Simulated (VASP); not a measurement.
# ZnIr (P-6m2) in VASP: further runs

Runs on ZnIr. Level: PBEsol. Tasks: single point.

All numbers are computed with VASP 6.6.1; they aren't measurements. Logs are shortened: lines on timing, memory, paths and dates and some standing lists are left out, and cuts for length are marked.

### Step 1. The cell of the first run

It takes space group P-6m2 (No. 187, hexagonal). The conventional cell has a = 2.730 Å, b = 2.730 Å, c = 4.188 Å, α = 90.00°, β = 90.00°, γ = 120.00°. Zn (site symmetry -6m2) has 6 Ir at 2.62 Å and 6 Zn at 2.73 Å within 3.5 Å. Within 3.5 Å of Ir (site symmetry -6m2) lie 6 Zn at 2.62 Å and 6 Ir at 2.73 Å.

### Step 2. Single point, PBEsol (biaxial strain in the a-b plane: -1.0 %, then relaxed in part)

Input file INCAR:

```
ALGO = Normal ; EDIFF = 1E-6
ENCUT = 520 ; GGA = PS
ISIF = 2 ; ISMEAR = 0
LASPH = True ; LCHARG = True
LELF = True ; LREAL = False
LVHAR = True ; LWAVE = False
NBANDS = 18 ; NELM = 80
PREC = Accurate ; SIGMA = 0.1
```

Input file KPOINTS:

```
k-points
0
Gamma
  18 18 10
```

Input file POSCAR:

```
ZnIr
1.0
    2.7301681545      0.0000000000      0.0000000000
   -1.3650840773      2.3643949784      0.0000000000
    0.0000000000      0.0000000000      4.1882882103
Zn Ir
1 1
Direct
    0.6666666667      0.3333333333      0.5000000000
    0.0000000000      0.0000000000      0.0000000000
```

Potentials or basis: VASP PAW PBE potentials, release 64 (Zn, Ir).

The run is started by

```
$ cat potpaw_PBE.64/Zn/POTCAR potpaw_PBE.64/Ir/POTCAR > POTCAR
$ mpirun -np 1 vasp_std > vasp.out
```

OUTCAR:

```text
EDIFF = 1E-6
   ENCUT = 520
   GGA = PS
   ISIF = 2
   ISMEAR = 0
   LASPH = True
   LREAL = False
   NELM = 80
   PREC = Accurate

 ion  position               nearest neighbor table
   1  0.667  0.333  0.500-   2 2.62   2 2.62   2 2.62   2 2.62   2 2.62   2 2.62
   2  0.000  0.000  0.000-   1 2.62   1 2.62   1 2.62   1 2.62   1 2.62   1 2.62

  LATTYP: Found a hexagonal cell.
 ALAT       =     2.7301681545
 C/A-ratio  =     1.5340770140

  Lattice vectors:

 A1 = (   2.7301681545,   0.0000000000,   0.0000000000)
 A2 = (  -1.3650840773,   2.3643949784,   0.0000000000)
 A3 = (   0.0000000000,   0.0000000000,   4.1882882103)

Analysis of symmetry for initial positions (statically):
=====================================================================
 Subroutine PRICEL returns:
 Original cell was already a primitive cell.

 Routine SETGRP: Setting up the symmetry group for a
 hexagonal supercell.

 Subroutine GETGRP returns: Found 12 space group operations
 (whereof 12 operations were pure point group operations)
 out of a pool of 24 trial point group operations.

The static configuration has the point symmetry D_3h.

Analysis of symmetry for dynamics (positions and initial velocities):
=====================================================================
 Subroutine PRICEL returns:
 Original cell was already a primitive cell.

 Routine SETGRP: Setting up the symmetry group for a
 hexagonal supercell.

 Subroutine GETGRP returns: Found 12 space group operations
 (whereof 12 operations were pure point group operations)
 out of a pool of 24 trial point group operations.

The dynamic configuration has the point symmetry D_3h.

 Subroutine INISYM returns: Found 12 space group operations
 (whereof 12 operations are pure point group operations),
 and found     1 'primitive' translations

----------------------------------------------------------------------------------------

                                     Primitive cell

  volume of cell :      27.0362

  direct lattice vectors                    reciprocal lattice vectors
     2.730168154  0.000000000  0.000000000     0.366277805  0.211470590  0.000000000
    -1.365084077  2.364394978  0.000000000     0.000000000  0.422941179  0.000000000
     0.000000000  0.000000000  4.188288210     0.000000000  0.000000000  0.238761028

  length of vectors
     2.730168154  2.730168155  4.188288210     0.422941179  0.422941179  0.238761028

[... 77 lines left out ...]
   LASPH  =      T    aspherical Exc in radial PAW
   ENCUT  =  520.0 eV  38.22 Ry    6.18 a.u.   5.08  5.08  7.79*2*pi/ulx,y,z
   NELM   =     80;   NELMIN=  2; NELMDL= -5     # of ELM steps
   EDIFF  = 0.1E-05   stopping-criterion for ELM
   LREAL  =      F    real-space projection
   EDIFFG = 0.1E-04   stopping-criterion for IOM
   NSW    =      0    number of steps for IOM
   IBRION =     -1    ionic relax: 0-MD 1-quasi-New 2-CG
   NFREE  =      0    steps in history (QN), initial steepest desc. (CG)
   ISIF   =      2    stress and relaxation
   ISYM   =      2    0-nonsym 1-usesym 2-fastsym
   POTIM  = 0.5000    time-step for ionic-motion
   TEBEG  =    0.0;   TEEND  =   0.0 temperature during run
   PSTRESS=    0.0 pullay stress
   NELECT =      21.0000    total number of electrons
   NUPDOWN=      -1.0000    fix difference up-down
   EMIN   =  10.00;   EMAX   =-10.00  energy-range for DOS
   EFERMI =   0.00;   METHOD = LEGACY
   ISMEAR =     0;   SIGMA  =   0.10  broadening in eV -4-tet -1-fermi 0-gaus
   EFERMI_NEDOS =   21; number of points for ismear=-14 and -15
   IALGO  =     38    algorithm
   IMIX   =      4    mixing-type and parameters
     AMIX     =   0.40;   BMIX     =  1.00
     AMIX_MAG =   1.60;   BMIX_MAG =  1.00
  volume/ion in A,a.u.               =      13.52        91.22
  Fermi-wavevector in a.u.,A,eV,Ry     =   1.504871  2.843794 30.812252  2.264637
  Thomas-Fermi vector in A             =   2.615794
   LORBIT       =      0    0 simple, 1 ext, 2 COOP (PROOUT), +10 PAW based schemes
   GGA     = PS    functional components
   LHFCALC =     F    Hartree Fock is set to
   AEXX    =    0.0000 exact exchange contribution
   IVDW    =     0    specifies the selected vdW correction
   LEPSILON=     F    determine dielectric tensor
   LRPA    =     F    only Hartree local field effects (RPA)
 non-spin polarized calculation
 Gauss-broadening in eV      SIGMA  =   0.10
  energy-cutoff  :      520.00
  volume of cell :       27.04
 maximum number of plane-waves:       744
   NGX = 11   NGY = 11   NGZ = 15

 number of electron      20.9999995 magnetization

 Free energy of the ion-electron system (eV)
  ---------------------------------------------------
  ext. energy  EPLUGINS =         0.00000000
  ---------------------------------------------------
  free energy    TOTEN  =       -11.73295253 eV

  energy without entropy =      -11.72525735  energy(sigma->0) =      -11.72910494

 E-fermi :   6.6826     XC(G=0): -13.3734

 val. band max:        6.6778330124   @ k =   0.1111   0.0000   0.3000
 cond. band min:       6.6828692528   @ k =   0.0000   0.0000   0.1000
 fundamental gap:      0.0050362404
 Fermi energy:         6.6825744029

 k-point     1 :       0.0000    0.0000    0.0000
  band No.  band energies     occupation
      1      -4.1513      2.00000
      2      -1.3826      2.00000
      3      -0.5233      2.00000
      4      -0.5233      2.00000
      5      -0.1378      2.00000
      6      -0.1378      2.00000
[... 481 lines left out ...]
      5      -0.0695      2.00000
      6       1.0948      2.00000
[... 10 lines left out ...]
     17      20.2004      0.00000
     18      23.7644      0.00000

 [... further k-points ...]

------------------------ aborting loop because EDIFF is reached ----------------------------------------

  FORCE on cell =-STRESS in cart. coord.  units (eV):
  Direction    XX          YY          ZZ          XY          YZ          ZX
  --------------------------------------------------------------------------------------
  -------------------------------------------------------------------------------------
  Total        0.8651436      0.8651436      0.1629936     -0.0000000      0.0000000      0.0000000
  in kB       51.2687580     51.2687580      9.6590640     -0.0000000      0.0000000      0.0000000
  external PRESSURE =      37.3988600 kB  Pullay stress =       0.0000000 kB

 VOLUME and BASIS-vectors are now :
 -----------------------------------------------------------------------------
  energy-cutoff  :      520.00
  volume of cell :       27.04
      direct lattice vectors                 reciprocal lattice vectors
     2.730168154  0.000000000  0.000000000     0.366277805  0.211470590  0.000000000
    -1.365084077  2.364394978  0.000000000     0.000000000  0.422941179  0.000000000
     0.000000000  0.000000000  4.188288210     0.000000000  0.000000000  0.238761028

 POSITION                                       TOTAL-FORCE (eV/Angst)
 -----------------------------------------------------------------------------------
      1.36508      0.78813      2.09414         0.000000      0.000000      0.000000
      0.00000      0.00000      0.00000        -0.000000      0.000000      0.000000
 -----------------------------------------------------------------------------------
    total drift:                               -0.000004      0.000002      0.000000

  FREE ENERGIE OF THE ION-ELECTRON SYSTEM (eV)
  ---------------------------------------------------
  free  energy   TOTEN  =       -11.7329525318 eV

  energy  without entropy=      -11.7252573525  energy(sigma->0) =      -11.72910494
```

stdout:

```text
POSCAR found type information on POSCAR ZnIr
 POSCAR found :  2 types and       2 ions
 scaLAPACK will be used
 -----------------------------------------------------------------------------
|                                                                             |
|                                                                             |
|     You enforced a specific xc type in the INCAR file but a different       |
|     I HOPE YOU KNOW WHAT YOU ARE DOING!                                     |
|                                                                             |
 -----------------------------------------------------------------------------

 LDA part: xc-table for (Slater+PW92), standard interpolation
 POSCAR, INCAR and KPOINTS ok, starting setup
 FFT: planning ... GRIDC
 FFT: planning ... GRID_SOFT
 FFT: planning ... GRID
 WAVECAR not read
 entering main loop
```

It took 2.5 min on 1 thread of AMD EPYC 7R13, shared host; peak memory 0.2 GiB.

Results:

```yaml
Free_energy: -11.7330 eV
Pressure: 3.7 GPa
Band_gap_on_the_k_mesh: zero (an odd number of electrons rules out a gap without spin polarisation)
```

Stress tensor (GPa, compression positive):
```
5.13 0.00 0.00
0.00 5.13 0.00
0.00 0.00 0.97
```

Levels at points of the mesh, in eV from the Fermi level:
| k point | band 8 | band 9 | band 10 | band 11 | band 12 | band 13 |
| --- | --- | --- | --- | --- | --- | --- |
| (0.00, 0.00, 0.00) | -2.78 | -2.78 | -1.04 | 0.01 | 0.01 | 5.31 |
| (0.50, 0.00, 0.00) | -3.93 | -1.93 | -0.62 | 1.66 | 3.82 | 7.05 |
| (0.00, 0.00, 0.50) | -3.58 | -2.62 | -2.62 | -0.07 | -0.07 | 11.43 |
| (0.50, 0.00, 0.50) | -1.38 | -1.26 | -1.26 | 0.65 | 1.67 | 4.46 |

Caveat: the cell differs from its parent crystal (biaxial strain in the a-b plane: -1.0 %, then relaxed in part); the cell stands under pressure; the PAW data sets were made with another functional, which shifts forces and pressure a little; spin-orbit coupling is left out, which moves the levels of the heavy elements.

### Step 3. Single point, PBEsol

This run uses another cell than the first one, of 13.68 Å³/atom.

Input file INCAR:

```
SYSTEM = ZnIr
PREC = Accurate
ENCUT = 520
EDIFF = 1E-6
ISMEAR = 0
SIGMA = 0.1
LREAL = .False.
LASPH = .True.
NELM = 100
ALGO = Normal
ISIF = 2
LWAVE = .False.
LCHARG = .True.
GGA = PS
LELF = .True.
LVHAR = .True.
NBANDS = 18
```

Input file KPOINTS:

```
regular mesh
0
Gamma
  18 18 10
  0 0 0
```

Input file POSCAR:

```
ZnIr
1.0
    2.7577456106      0.0000000000      0.0000000000
   -1.3788728053      2.3882777560      0.0000000000
    0.0000000000      0.0000000000      4.1533925475
Zn Ir
1 1
Direct
    0.6666666667      0.3333333333      0.5000000000
    0.0000000000      0.0000000000      0.0000000000
```

Potentials or basis: VASP PAW PBE potentials, release 64 (Zn, Ir).

The run is started by

```
$ cat potpaw_PBE.64/Zn/POTCAR potpaw_PBE.64/Ir/POTCAR > POTCAR
$ mpirun -np 1 vasp_std > vasp.out
```

OUTCAR:

```text
SYSTEM = ZnIr
   PREC = Accurate
   ENCUT = 520
   EDIFF = 1E-6
   ISMEAR = 0
   LREAL = .False.
   LASPH = .True.
   NELM = 100
   ISIF = 2
   GGA = PS

 ion  position               nearest neighbor table
   1  0.667  0.333  0.500-   2 2.62   2 2.62   2 2.62   2 2.62   2 2.62   2 2.62
   2  0.000  0.000  0.000-   1 2.62   1 2.62   1 2.62   1 2.62   1 2.62   1 2.62

  LATTYP: Found a hexagonal cell.
 ALAT       =     2.7577456106
 C/A-ratio  =     1.5060825522

  Lattice vectors:

 A1 = (   2.7577456106,   0.0000000000,   0.0000000000)
 A2 = (  -1.3788728053,   2.3882777560,   0.0000000000)
 A3 = (   0.0000000000,   0.0000000000,   4.1533925475)

Analysis of symmetry for initial positions (statically):
=====================================================================
 Subroutine PRICEL returns:
 Original cell was already a primitive cell.

 Routine SETGRP: Setting up the symmetry group for a
 hexagonal supercell.

 Subroutine GETGRP returns: Found 12 space group operations
 (whereof 12 operations were pure point group operations)
 out of a pool of 24 trial point group operations.

The static configuration has the point symmetry D_3h.

Analysis of symmetry for dynamics (positions and initial velocities):
[... 159 lines left out ...]

 E-fermi :   6.4963     XC(G=0): -13.3042

 val. band max:        6.4851904765   @ k =   0.2778   0.0556   0.2000
 cond. band min:       6.5038449281   @ k =   0.1111   0.0000   0.3000
 fundamental gap:      0.0186544516
 Fermi energy:         6.4963000325

 k-point     1 :       0.0000    0.0000    0.0000
  band No.  band energies     occupation
      1      -4.1872      2.00000
      2      -1.4400      2.00000
      3      -0.6167      2.00000
      4      -0.6167      2.00000
      5      -0.2637      2.00000
      6      -0.2637      2.00000
[... 481 lines left out ...]
      5      -0.1850      2.00000
      6       1.0204      2.00000
[... 10 lines left out ...]
     17      20.0731      0.00000
     18      23.5830      0.00000

 [... further k-points ...]

------------------------ aborting loop because EDIFF is reached ----------------------------------------

  FORCE on cell =-STRESS in cart. coord.  units (eV):
  Direction    XX          YY          ZZ          XY          YZ          ZX
  --------------------------------------------------------------------------------------
  -------------------------------------------------------------------------------------
  Total        0.1073809      0.1073809      0.1354757      0.0000000      0.0000000      0.0000000
  in kB        6.2892047      6.2892047      7.9346885      0.0000000      0.0000000      0.0000000
  external PRESSURE =       6.8376993 kB  Pullay stress =       0.0000000 kB

 VOLUME and BASIS-vectors are now :
 -----------------------------------------------------------------------------
  energy-cutoff  :      520.00
  volume of cell :       27.36
      direct lattice vectors                 reciprocal lattice vectors
     2.757745611  0.000000000  0.000000000     0.362615027  0.209355884  0.000000000
    -1.378872805  2.388277756  0.000000000     0.000000000  0.418711767  0.000000000
     0.000000000  0.000000000  4.153392548     0.000000000  0.000000000  0.240767033

 POSITION                                       TOTAL-FORCE (eV/Angst)
 -----------------------------------------------------------------------------------
      1.37887      0.79609      2.07670         0.000000     -0.000000      0.000000
      0.00000      0.00000      0.00000        -0.000000      0.000000      0.000000
 -----------------------------------------------------------------------------------
    total drift:                               -0.000000      0.000000      0.000000

  FREE ENERGIE OF THE ION-ELECTRON SYSTEM (eV)
  ---------------------------------------------------
  free  energy   TOTEN  =       -11.7416924252 eV

  energy  without entropy=      -11.7347586137  energy(sigma->0) =      -11.73822552
```

OSZICAR:

```text
N       E                     dE             d eps       ncg     rms          rms(c)
DAV:   1     0.128539835748E+03    0.12854E+03   -0.98993E+03  8296   0.156E+03
DAV:   2    -0.644705741213E+01   -0.13499E+03   -0.12744E+03  8012   0.318E+02
DAV:   3    -0.123414366705E+02   -0.58944E+01   -0.58172E+01  9044   0.740E+01
DAV:   4    -0.124012407112E+02   -0.59804E-01   -0.59769E-01  9306   0.650E+00
DAV:   5    -0.124021268640E+02   -0.88615E-03   -0.88612E-03  9132   0.800E-01    0.136E+01
DAV:   6    -0.118435927313E+02    0.55853E+00   -0.10768E+00  9364   0.241E+01    0.605E+00
DAV:   7    -0.117547554941E+02    0.88837E-01   -0.12777E-01  8660   0.349E+00    0.214E+00
DAV:   8    -0.117420480025E+02    0.12707E-01   -0.17397E-02 10020   0.146E+00    0.275E-01
DAV:   9    -0.117418094592E+02    0.23854E-03   -0.27110E-03  8936   0.625E-01    0.115E-01
DAV:  10    -0.117416984137E+02    0.11105E-03   -0.26045E-04 10332   0.401E-01    0.277E-02
DAV:  11    -0.117416921514E+02    0.62624E-05   -0.46563E-05  9758   0.110E-01    0.984E-03
DAV:  12    -0.117416924252E+02   -0.27386E-06   -0.15524E-06  6816   0.117E-02
   1 F= -.11741692E+02 E0= -.11738226E+02  d E =-.693381E-02
```

stdout:

```text
POSCAR found type information on POSCAR ZnIr
 POSCAR found :  2 types and       2 ions
 scaLAPACK will be used
 -----------------------------------------------------------------------------
|                                                                             |
|                                                                             |
|     You enforced a specific xc type in the INCAR file but a different       |
|     I HOPE YOU KNOW WHAT YOU ARE DOING!                                     |
|                                                                             |
 -----------------------------------------------------------------------------

 LDA part: xc-table for (Slater+PW92), standard interpolation
 POSCAR, INCAR and KPOINTS ok, starting setup
 FFT: planning ... GRIDC
 FFT: planning ... GRID_SOFT
 FFT: planning ... GRID
 WAVECAR not read
 entering main loop
```

Run time: 3.1 min. Hardware: 1 thread of AMD EPYC 7R13, shared host; peak memory 0.22 GiB.

What came out:

```yaml
Free_energy: -11.7417 eV
Pressure: 0.7 GPa
Band_gap_on_the_k_mesh: zero (an odd number of electrons rules out a gap without spin polarisation)
```

Levels at points of the mesh, in eV from the Fermi level:
| k point | band 7 | band 8 | band 9 | band 10 | band 11 | band 12 | band 13 | band 14 |
| --- | --- | --- | --- | --- | --- | --- | --- | --- |
| (0.00, 0.00, 0.00) | -5.03 | -2.69 | -2.69 | -0.79 | -0.03 | -0.03 | 5.59 | 15.03 |
| (0.50, 0.00, 0.00) | -4.34 | -3.83 | -1.96 | -0.60 | 1.55 | 3.77 | 7.15 | 7.26 |
| (0.00, 0.00, 0.50) | -6.79 | -3.36 | -2.52 | -2.52 | -0.11 | -0.11 | 11.80 | 14.97 |
| (0.50, 0.00, 0.50) | -4.93 | -1.32 | -1.28 | -1.19 | 0.65 | 1.56 | 4.58 | 6.43 |

Caveat: the PAW data sets were made with another functional, which shifts forces and pressure a little; spin-orbit coupling is left out, which moves the levels of the heavy elements.

### Step 4. Single point, PBEsol (biaxial strain in the a-b plane: +1.0 %, then relaxed in part)

Input file INCAR:

```
SYSTEM = ZnIr
ALGO = Fast ; EDIFF = 1E-6
ENCUT = 520 ; GGA = PS
ISIF = 2 ; ISMEAR = 0
LASPH = .TRUE. ; LCHARG = .FALSE.
LREAL = .FALSE. ; LWAVE = .FALSE.
NBANDS = 18 ; NELM = 80
PREC = Accurate ; SIGMA = 0.1
```

Input file KPOINTS:

```
k-points
0
G
  18 18 10
  0 0 0
```

Input file POSCAR:

```
ZnIr
1.0
    2.7853230667      0.0000000000      0.0000000000
   -1.3926615334      2.4121605335      0.0000000000
    0.0000000000      0.0000000000      4.1189816937
Zn Ir
1 1
Direct
    0.6666666667      0.3333333333      0.5000000000
    0.0000000000      0.0000000000      0.0000000000
```

The run is started by

```
$ cat potpaw_PBE.64/Zn/POTCAR potpaw_PBE.64/Ir/POTCAR > POTCAR
$ mpirun -np 1 vasp_std > vasp.out
```

Run time: 2.9 min. Hardware: 1 thread of AMD EPYC 7R13, shared host; peak memory 0.21 GiB.

The run converged. Its results:

- Free energy: -11.7364 eV
- Pressure: -1.8 GPa
- Band gap on the k mesh: zero (an odd number of electrons rules out a gap without spin polarisation)

Stress tensor (GPa, compression positive):
```
-3.13  0.00  0.00
 0.00 -3.13  0.00
 0.00  0.00  0.91
```

Levels at points of the mesh, in eV from the Fermi level:
```
           k point  band 8  band 9  band 10  band 11  band 12  band 13
(0.00, 0.00, 0.00)   -2.61   -2.61    -0.54    -0.06    -0.06     5.85
(0.50, 0.00, 0.00)   -3.73   -2.00    -0.58     1.45     3.70     7.27
(0.00, 0.00, 0.50)   -3.15   -2.42    -2.42    -0.16    -0.16    12.15
(0.50, 0.00, 0.50)   -1.30   -1.25    -1.12     0.66     1.46     4.70
```

Caveat: the cell differs from its parent crystal (biaxial strain in the a-b plane: +1.0 %, then relaxed in part); the PAW data sets were made with another functional, which shifts forces and pressure a little; spin-orbit coupling is left out, which moves the levels of the heavy elements.

### Step 5. The runs side by side

```tsv
cell	gap on the mesh (eV)	pressure (GPa)
a = 2.730, b = 2.730, c = 4.188 Å, angles 90.0, 90.0, 120.0°, 2 atoms	none	3.7
a = 2.758, b = 2.758, c = 4.153 Å, angles 90.0, 90.0, 120.0°, 2 atoms	none	0.7
a = 2.785, b = 2.785, c = 4.119 Å, angles 90.0, 90.0, 120.0°, 2 atoms	none	-1.8
```

Alike in all rows: task single point; level PBEsol; potentials or basis VASP PAW PBE potentials, release 64 (Zn, Ir); no spin polarisation; k mesh 18 × 18 × 10; cutoff (eV) 520; smearing gaussian 0.1 eV.

Caveats: the PAW data sets were made with another functional, which shifts forces and pressure a little; spin-orbit coupling is left out, which moves the levels of the heavy elements; the cell stands under pressure (at least some runs).

Absolute energies hang on the potentials; compare differences alone.
